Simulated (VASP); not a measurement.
# BaZrO3 in VASP: notebook

BaZrO3 is run at these levels: PBE; tasks: single point, relaxation of cell and atoms.

Everything below comes from runs of VASP 6.6.1. Logs are shortened: lines on timing, memory, paths and dates and some standing lists are left out, and cuts for length are marked.

## Step 1: The cell of the first run

It takes space group Pm-3m (No. 221, cubic). The conventional cell has a = 4.227 Å, b = 4.227 Å, c = 4.227 Å, α = 90.00°, β = 90.00°, γ = 90.00°. Ba (site symmetry m-3m) has 12 O at 2.99 Å and 8 Zr at 3.66 Å within 3.9 Å. Zr (site symmetry m-3m) has 6 O at 2.11 Å within 2.8 Å. Within 2.8 Å of O (site symmetry 4/mmm) lie 2 Zr at 2.11 Å.

## Step 2: Single point, PBE

Input file INCAR:

```
ALGO     = Normal         # electronic algorithm
EDIFF    = 1E-6           # SCF threshold, eV
ENCUT    = 520            # plane-wave cutoff, eV
GGA      = PE             # functional
ISIF     = 2              # what is computed and relaxed
ISMEAR   = 0              # smearing method
LASPH    = T              # aspherical terms in the spheres
LCHARG   = F              # write CHGCAR
LREAL    = F              # projectors in reciprocal space
LWAVE    = F              # write WAVECAR
NBANDS   = 28             # bands
NELM     = 100            # most SCF steps
PREC     = Accurate       # precision mode
SIGMA    = 0.01           # smearing width, eV
```

Input file KPOINTS:

```
k-points
0
Gamma
  7 7 7
```

Input file POSCAR:

```
BaZrO3
1.0
    4.2270036042      0.0000000000      0.0000000000
    0.0000000000      4.2270036042      0.0000000000
    0.0000000000      0.0000000000      4.2270036042
Ba Zr O
1 1 3
Direct
    0.0000000000      0.0000000000      0.0000000000
    0.5000000000      0.5000000000      0.5000000000
    0.5000000000      0.0000000000      0.5000000000
    0.5000000000      0.5000000000      0.0000000000
    0.0000000000      0.5000000000      0.5000000000
```

Potentials or basis: VASP PAW PBE potentials, release 64 (Ba_sv, Zr_sv, O).

Started as:

```
$ cat potpaw_PBE.64/Ba_sv/POTCAR potpaw_PBE.64/Zr_sv/POTCAR potpaw_PBE.64/O/POTCAR > POTCAR
$ mpirun -np 1 vasp_std > vasp.out
```

OUTCAR:

```text
EDIFF = 1E-6
   ENCUT = 520
   GGA = PE
   ISIF = 2
   ISMEAR = 0
   LASPH = T
   LREAL = F
   NELM = 100
   PREC = Accurate

 ion  position               nearest neighbor table
   1  0.000  0.000  0.000-   3 2.99   4 2.99   5 2.99   3 2.99   5 2.99   4 2.99   5 2.99   5 2.99
                             3 2.99   4 2.99   3 2.99   4 2.99   2 3.66   2 3.66   2 3.66   2 3.66
   2  0.500  0.500  0.500-   3 2.11   4 2.11   5 2.11   4 2.11   3 2.11   5 2.11   1 3.66   1 3.66
                             1 3.66   1 3.66   1 3.66   1 3.66   1 3.66   1 3.66
   3  0.500  0.000  0.500-   2 2.11   2 2.11   1 2.99   1 2.99   1 2.99   1 2.99
   4  0.500  0.500  0.000-   2 2.11   2 2.11   1 2.99   1 2.99   1 2.99   1 2.99
   5  0.000  0.500  0.500-   2 2.11   2 2.11   1 2.99   1 2.99   1 2.99   1 2.99

  LATTYP: Found a simple cubic cell.
 ALAT       =     4.2270036042

  Lattice vectors:

 A1 = (   4.2270036042,   0.0000000000,   0.0000000000)
 A2 = (   0.0000000000,   4.2270036042,   0.0000000000)
 A3 = (   0.0000000000,   0.0000000000,   4.2270036042)

Analysis of symmetry for initial positions (statically):
=====================================================================
 Subroutine PRICEL returns:
 Original cell was already a primitive cell.

 Routine SETGRP: Setting up the symmetry group for a
 simple cubic supercell.

 Subroutine GETGRP returns: Found 48 space group operations
 (whereof 48 operations were pure point group operations)
 out of a pool of 48 trial point group operations.

The static configuration has the point symmetry O_h .

Analysis of symmetry for dynamics (positions and initial velocities):
=====================================================================
 Subroutine PRICEL returns:
 Original cell was already a primitive cell.

 Routine SETGRP: Setting up the symmetry group for a
 simple cubic supercell.

 Subroutine GETGRP returns: Found 48 space group operations
 (whereof 48 operations were pure point group operations)
 out of a pool of 48 trial point group operations.

The dynamic configuration has the point symmetry O_h .

 Subroutine INISYM returns: Found 48 space group operations
 (whereof 48 operations are pure point group operations),
 and found     1 'primitive' translations

----------------------------------------------------------------------------------------
[... 93 lines left out ...]
   NELM   =    100;   NELMIN=  2; NELMDL= -5     # of ELM steps
   EDIFF  = 0.1E-05   stopping-criterion for ELM
   LREAL  =      F    real-space projection
   EDIFFG = 0.1E-04   stopping-criterion for IOM
   NSW    =      0    number of steps for IOM
   IBRION =     -1    ionic relax: 0-MD 1-quasi-New 2-CG
   NFREE  =      0    steps in history (QN), initial steepest desc. (CG)
   ISIF   =      2    stress and relaxation
   ISYM   =      2    0-nonsym 1-usesym 2-fastsym
   POTIM  = 0.5000    time-step for ionic-motion
   TEBEG  =    0.0;   TEEND  =   0.0 temperature during run
   PSTRESS=    0.0 pullay stress
   NELECT =      40.0000    total number of electrons
   NUPDOWN=      -1.0000    fix difference up-down
   EMIN   =  10.00;   EMAX   =-10.00  energy-range for DOS
   EFERMI =   0.00;   METHOD = LEGACY
   ISMEAR =     0;   SIGMA  =   0.01  broadening in eV -4-tet -1-fermi 0-gaus
   EFERMI_NEDOS =   21; number of points for ismear=-14 and -15
   IALGO  =     38    algorithm
   IMIX   =      4    mixing-type and parameters
     AMIX     =   0.40;   BMIX     =  1.00
     AMIX_MAG =   1.60;   BMIX_MAG =  1.00
  volume/ion in A,a.u.               =      15.11       101.94
  Fermi-wavevector in a.u.,A,eV,Ry     =   1.324531  2.503001 23.869830  1.754383
  Thomas-Fermi vector in A             =   2.454059
   LORBIT       =      0    0 simple, 1 ext, 2 COOP (PROOUT), +10 PAW based schemes
   GGA     = PE    functional components
   LHFCALC =     F    Hartree Fock is set to
   AEXX    =    0.0000 exact exchange contribution
   IVDW    =     0    specifies the selected vdW correction
   LEPSILON=     F    determine dielectric tensor
   LRPA    =     F    only Hartree local field effects (RPA)
 non-spin polarized calculation
 Gauss-broadening in eV      SIGMA  =   0.01
  energy-cutoff  :      520.00
  volume of cell :       75.53
 maximum number of plane-waves:      2048
 NGX is ok and might be reduce to    32
   NGX = 15   NGY = 15   NGZ = 15

 number of electron      39.9999986 magnetization

 Free energy of the ion-electron system (eV)
  ---------------------------------------------------
  ext. energy  EPLUGINS =         0.00000000
  ---------------------------------------------------
  free energy    TOTEN  =       -41.72359642 eV

  energy without entropy =      -41.72359642  energy(sigma->0) =      -41.72359642

 E-fermi :   3.6035     XC(G=0): -10.6434

 val. band max:        3.5573701154   @ k =   0.4286   0.4286   0.4286
 cond. band min:       6.7424803097   @ k =   0.0000   0.0000   0.0000
 fundamental gap:      3.1851101942
 Fermi energy:         3.6034566907

 k-point     1 :       0.0000    0.0000    0.0000
  band No.  band energies     occupation
      1     -43.5681      2.00000
      2     -21.7854      2.00000
      3     -21.6955      2.00000
      4     -21.6955      2.00000
      5     -21.6955      2.00000
      6     -12.7175      2.00000
[... 609 lines left out ...]
     27      12.3966      0.00000
     28      12.3966      0.00000

------------------------ aborting loop because EDIFF is reached ----------------------------------------

  FORCE on cell =-STRESS in cart. coord.  units (eV):
  Direction    XX          YY          ZZ          XY          YZ          ZX
  --------------------------------------------------------------------------------------
  -------------------------------------------------------------------------------------
  Total        0.4523676      0.4523676      0.4523676     -0.0000000      0.0000000     -0.0000000
  in kB        9.5963091      9.5963091      9.5963091     -0.0000000      0.0000000     -0.0000000
  external PRESSURE =       9.5963091 kB  Pullay stress =       0.0000000 kB

 VOLUME and BASIS-vectors are now :
 -----------------------------------------------------------------------------
  energy-cutoff  :      520.00
  volume of cell :       75.53
      direct lattice vectors                 reciprocal lattice vectors
     4.227003604  0.000000000  0.000000000     0.236574201  0.000000000  0.000000000
     0.000000000  4.227003604  0.000000000     0.000000000  0.236574201  0.000000000
     0.000000000  0.000000000  4.227003604     0.000000000  0.000000000  0.236574201

 POSITION                                       TOTAL-FORCE (eV/Angst)
 -----------------------------------------------------------------------------------
      0.00000      0.00000      0.00000         0.000000      0.000000      0.000000
      2.11350      2.11350      2.11350         0.000000      0.000000      0.000000
      2.11350      0.00000      2.11350         0.000000      0.000000      0.000000
      2.11350      2.11350      0.00000         0.000000      0.000000      0.000000
      0.00000      2.11350      2.11350         0.000000      0.000000      0.000000
 -----------------------------------------------------------------------------------
    total drift:                                0.000000     -0.000000     -0.000000

  FREE ENERGIE OF THE ION-ELECTRON SYSTEM (eV)
  ---------------------------------------------------
  free  energy   TOTEN  =       -41.7235964213 eV

  energy  without entropy=      -41.7235964213  energy(sigma->0) =      -41.72359642
```

It took 35 s on 1 thread of Intel Xeon Platinum 8488C (Sapphire Rapids), shared host; peak memory 0.19 GiB.

Results:

- Free energy: -41.7236 eV
- Pressure: 1.0 GPa
- Band gap on the k mesh: 3.19 eV (least direct gap 3.38 eV)

Levels at points of the mesh, in eV from the valence-band top:
| k point | band 18 | band 19 | band 20 | band 21 | band 22 | band 23 |
| --- | --- | --- | --- | --- | --- | --- |
| (0.00, 0.00, 0.00) | -0.20 | -0.20 | -0.20 | 3.19 | 3.19 | 3.19 |

Caveat: spin-orbit coupling is left out, which moves the levels of the heavy elements; an odd mesh through Γ misses points on the zone boundary, where band edges can lie.

## Step 3: Single point, PBE

Input file INCAR:

```
SYSTEM = BaZrO3
ALGO = Normal ; EDIFF = 1E-6
ENCUT = 520 ; GGA = PE
ISIF = 2 ; ISMEAR = -1
LASPH = .TRUE. ; LCHARG = .FALSE.
LREAL = .FALSE. ; LWAVE = .FALSE.
NBANDS = 28 ; NELM = 60
PREC = Accurate ; SIGMA = 0.01
```

Input file KPOINTS:

```
k-points
0
G
  7 7 7
  0 0 0
```

POSCAR is that of step 2.

Potentials or basis: VASP PAW PBE potentials, release 64 (Ba_sv, Zr_sv, O).

Started as:

```
$ cat potpaw_PBE.64/Ba_sv/POTCAR potpaw_PBE.64/Zr_sv/POTCAR potpaw_PBE.64/O/POTCAR > POTCAR
$ mpirun -np 1 vasp_std > vasp.out
```

OUTCAR:

```text
SYSTEM = BaZrO3
   EDIFF = 1E-6
   ENCUT = 520
   GGA = PE
   ISIF = 2
   ISMEAR = -1
   LASPH = .TRUE.
   LREAL = .FALSE.
   NELM = 60
   PREC = Accurate

 ion  position               nearest neighbor table
   1  0.000  0.000  0.000-   3 2.99   4 2.99   5 2.99   3 2.99   5 2.99   4 2.99   5 2.99   5 2.99
                             3 2.99   4 2.99   3 2.99   4 2.99   2 3.66   2 3.66   2 3.66   2 3.66
   2  0.500  0.500  0.500-   3 2.11   4 2.11   5 2.11   4 2.11   3 2.11   5 2.11   1 3.66   1 3.66
                             1 3.66   1 3.66   1 3.66   1 3.66   1 3.66   1 3.66
   3  0.500  0.000  0.500-   2 2.11   2 2.11   1 2.99   1 2.99   1 2.99   1 2.99
   4  0.500  0.500  0.000-   2 2.11   2 2.11   1 2.99   1 2.99   1 2.99   1 2.99
   5  0.000  0.500  0.500-   2 2.11   2 2.11   1 2.99   1 2.99   1 2.99   1 2.99

  LATTYP: Found a simple cubic cell.
 ALAT       =     4.2270036042

  Lattice vectors:

 A1 = (   4.2270036042,   0.0000000000,   0.0000000000)
 A2 = (   0.0000000000,   4.2270036042,   0.0000000000)
 A3 = (   0.0000000000,   0.0000000000,   4.2270036042)

Analysis of symmetry for initial positions (statically):
=====================================================================
 Subroutine PRICEL returns:
 Original cell was already a primitive cell.

 Routine SETGRP: Setting up the symmetry group for a
 simple cubic supercell.

 Subroutine GETGRP returns: Found 48 space group operations
 (whereof 48 operations were pure point group operations)
 out of a pool of 48 trial point group operations.

The static configuration has the point symmetry O_h .

Analysis of symmetry for dynamics (positions and initial velocities):
=====================================================================
 Subroutine PRICEL returns:
 Original cell was already a primitive cell.

 Routine SETGRP: Setting up the symmetry group for a
 simple cubic supercell.

 Subroutine GETGRP returns: Found 48 space group operations
 (whereof 48 operations were pure point group operations)
 out of a pool of 48 trial point group operations.

The dynamic configuration has the point symmetry O_h .

 Subroutine INISYM returns: Found 48 space group operations
 (whereof 48 operations are pure point group operations),
 and found     1 'primitive' translations

----------------------------------------------------------------------------------------

                                     Primitive cell

  volume of cell :      75.5262

  direct lattice vectors                    reciprocal lattice vectors
     4.227003604  0.000000000  0.000000000     0.236574201  0.000000000  0.000000000
     0.000000000  4.227003604  0.000000000     0.000000000  0.236574201  0.000000000
     0.000000000  0.000000000  4.227003604     0.000000000  0.000000000  0.236574201

  length of vectors
     4.227003604  4.227003604  4.227003604     0.236574201  0.236574201  0.236574201

  position of ions in fractional coordinates (direct lattice)
     0.000000000  0.000000000  0.000000000
     0.500000000  0.500000000  0.500000000
     0.500000000  0.000000000  0.500000000
     0.500000000  0.500000000  0.000000000
     0.000000000  0.500000000  0.500000000

  ion indices of the primitive-cell ions
   primitive index   ion index
                 1           1
                 2           2
                 3           3
[... 29 lines left out ...]
 Following reciprocal coordinates:
            Coordinates               Weight
  0.000000  0.000000  0.000000      1.000000
  0.142857  0.000000  0.000000      6.000000
  0.285714  0.000000  0.000000      6.000000
  0.428571  0.000000  0.000000      6.000000
  0.142857  0.142857  0.000000     12.000000
  0.285714  0.142857  0.000000     24.000000
[... 12 lines left out ...]
  0.428571  0.428571  0.285714     24.000000
  0.428571  0.428571  0.428571      8.000000
   k-points           NKPTS =     20   k-points in BZ     NKDIM =     20   number of bands    NBANDS=     28
   number of dos      NEDOS =    301   number of ions     NIONS =      5
   total plane-waves  NPLWV =  32768
   dimension x,y,z NGX =    32 NGY =   32 NGZ =   32
   dimension x,y,z NGXF=    64 NGYF=   64 NGZF=   64
   ions per type =               1   1   3
   NGX,Y,Z   is equivalent  to a cutoff of  12.59, 12.59, 12.59 a.u.
   NGXF,Y,Z  is equivalent  to a cutoff of  25.17, 25.17, 25.17 a.u.
 SYSTEM =  BaZrO3
   PREC   = accura    normal or accurate (medium, high low for compatibility)
   ISTART =      0    job   : 0-new  1-cont  2-samecut
   ICHARG =      2    charge: 1-file 2-atom 10-const
   ISPIN  =      1    spin polarized calculation?
   LNONCOLLINEAR =      F non collinear calculations
   LSORBIT =      F    spin-orbit coupling
   LASPH  =      T    aspherical Exc in radial PAW
   ENCUT  =  520.0 eV  38.22 Ry    6.18 a.u.   7.86  7.86  7.86*2*pi/ulx,y,z
   NELM   =     60;   NELMIN=  2; NELMDL= -5     # of ELM steps
   EDIFF  = 0.1E-05   stopping-criterion for ELM
   LREAL  =      F    real-space projection
   EDIFFG = 0.1E-04   stopping-criterion for IOM
   NSW    =      0    number of steps for IOM
   IBRION =     -1    ionic relax: 0-MD 1-quasi-New 2-CG
   NFREE  =      0    steps in history (QN), initial steepest desc. (CG)
   ISIF   =      2    stress and relaxation
   ISYM   =      2    0-nonsym 1-usesym 2-fastsym
   POTIM  = 0.5000    time-step for ionic-motion
   TEBEG  =    0.0;   TEEND  =   0.0 temperature during run
   PSTRESS=    0.0 pullay stress
   NELECT =      40.0000    total number of electrons
   NUPDOWN=      -1.0000    fix difference up-down
   EMIN   =  10.00;   EMAX   =-10.00  energy-range for DOS
   EFERMI =   0.00;   METHOD = LEGACY
   ISMEAR =    -1;   SIGMA  =   0.01  broadening in eV -4-tet -1-fermi 0-gaus
   EFERMI_NEDOS =   21; number of points for ismear=-14 and -15
   IALGO  =     38    algorithm
   IMIX   =      4    mixing-type and parameters
     AMIX     =   0.40;   BMIX     =  1.00
     AMIX_MAG =   1.60;   BMIX_MAG =  1.00
  volume/ion in A,a.u.               =      15.11       101.94
  Fermi-wavevector in a.u.,A,eV,Ry     =   1.324531  2.503001 23.869830  1.754383
  Thomas-Fermi vector in A             =   2.454059
   LORBIT       =      0    0 simple, 1 ext, 2 COOP (PROOUT), +10 PAW based schemes
   GGA     = PE    functional components
   LHFCALC =     F    Hartree Fock is set to
   AEXX    =    0.0000 exact exchange contribution
   IVDW    =     0    specifies the selected vdW correction
   LEPSILON=     F    determine dielectric tensor
   LRPA    =     F    only Hartree local field effects (RPA)
 non-spin polarized calculation
  energy-cutoff  :      520.00
  volume of cell :       75.53
 maximum number of plane-waves:      2048
 NGX is ok and might be reduce to    32
   NGX = 15   NGY = 15   NGZ = 15

 number of electron      39.9999986 magnetization

 Free energy of the ion-electron system (eV)
  ---------------------------------------------------
  ext. energy  EPLUGINS =         0.00000000
  ---------------------------------------------------
  free energy    TOTEN  =       -41.72359642 eV

  energy without entropy =      -41.72359642  energy(sigma->0) =      -41.72359642

 E-fermi :   3.7580     XC(G=0): -10.6434

 val. band max:        3.5573701153   @ k =   0.4286   0.4286   0.4286
 cond. band min:       6.7424803096   @ k =   0.0000   0.0000   0.0000
 fundamental gap:      3.1851101943
 Fermi energy:         3.7580407865

 k-point     1 :       0.0000    0.0000    0.0000
  band No.  band energies     occupation
      1     -43.5681      2.00000
      2     -21.7854      2.00000
      3     -21.6955      2.00000
      4     -21.6955      2.00000
      5     -21.6955      2.00000
      6     -12.7175      2.00000
[... 609 lines left out ...]
     27      12.3966      0.00000
     28      12.3966      0.00000

------------------------ aborting loop because EDIFF is reached ----------------------------------------

  FORCE on cell =-STRESS in cart. coord.  units (eV):
  Direction    XX          YY          ZZ          XY          YZ          ZX
  --------------------------------------------------------------------------------------
  -------------------------------------------------------------------------------------
  Total        0.4523676      0.4523676      0.4523676      0.0000000      0.0000000     -0.0000000
  in kB        9.5963089      9.5963089      9.5963089      0.0000000      0.0000000     -0.0000000
  external PRESSURE =       9.5963089 kB  Pullay stress =       0.0000000 kB

 VOLUME and BASIS-vectors are now :
 -----------------------------------------------------------------------------
  energy-cutoff  :      520.00
  volume of cell :       75.53
      direct lattice vectors                 reciprocal lattice vectors
     4.227003604  0.000000000  0.000000000     0.236574201  0.000000000  0.000000000
     0.000000000  4.227003604  0.000000000     0.000000000  0.236574201  0.000000000
     0.000000000  0.000000000  4.227003604     0.000000000  0.000000000  0.236574201

 POSITION                                       TOTAL-FORCE (eV/Angst)
 -----------------------------------------------------------------------------------
      0.00000      0.00000      0.00000         0.000000      0.000000      0.000000
      2.11350      2.11350      2.11350         0.000000      0.000000      0.000000
      2.11350      0.00000      2.11350         0.000000      0.000000      0.000000
      2.11350      2.11350      0.00000         0.000000      0.000000      0.000000
      0.00000      2.11350      2.11350         0.000000      0.000000      0.000000
 -----------------------------------------------------------------------------------
    total drift:                                0.000000     -0.000000     -0.000000

  FREE ENERGIE OF THE ION-ELECTRON SYSTEM (eV)
  ---------------------------------------------------
  free  energy   TOTEN  =       -41.7235964216 eV

  energy  without entropy=      -41.7235964216  energy(sigma->0) =      -41.72359642
```

stdout:

```text
POSCAR found type information on POSCAR BaZrO
 POSCAR found :  3 types and       5 ions
 scaLAPACK will be used
 LDA part: xc-table for (Slater+PW92), standard interpolation
 POSCAR, INCAR and KPOINTS ok, starting setup
 FFT: planning ... GRIDC
 FFT: planning ... GRID_SOFT
 FFT: planning ... GRID
 WAVECAR not read
 entering main loop
```

Run time: 43 s. Hardware: 1 thread of Intel Xeon Platinum 8488C (Sapphire Rapids), shared host; peak memory 0.2 GiB.

What came out:

* Free energy: -41.7236 eV
* Pressure: 1.0 GPa
* Band gap on the k mesh: 3.19 eV (least direct gap 3.38 eV)

Caveat: spin-orbit coupling is left out, which moves the levels of the heavy elements; an odd mesh through Γ misses points on the zone boundary, where band edges can lie.

(Continued in part 2 of 2.)
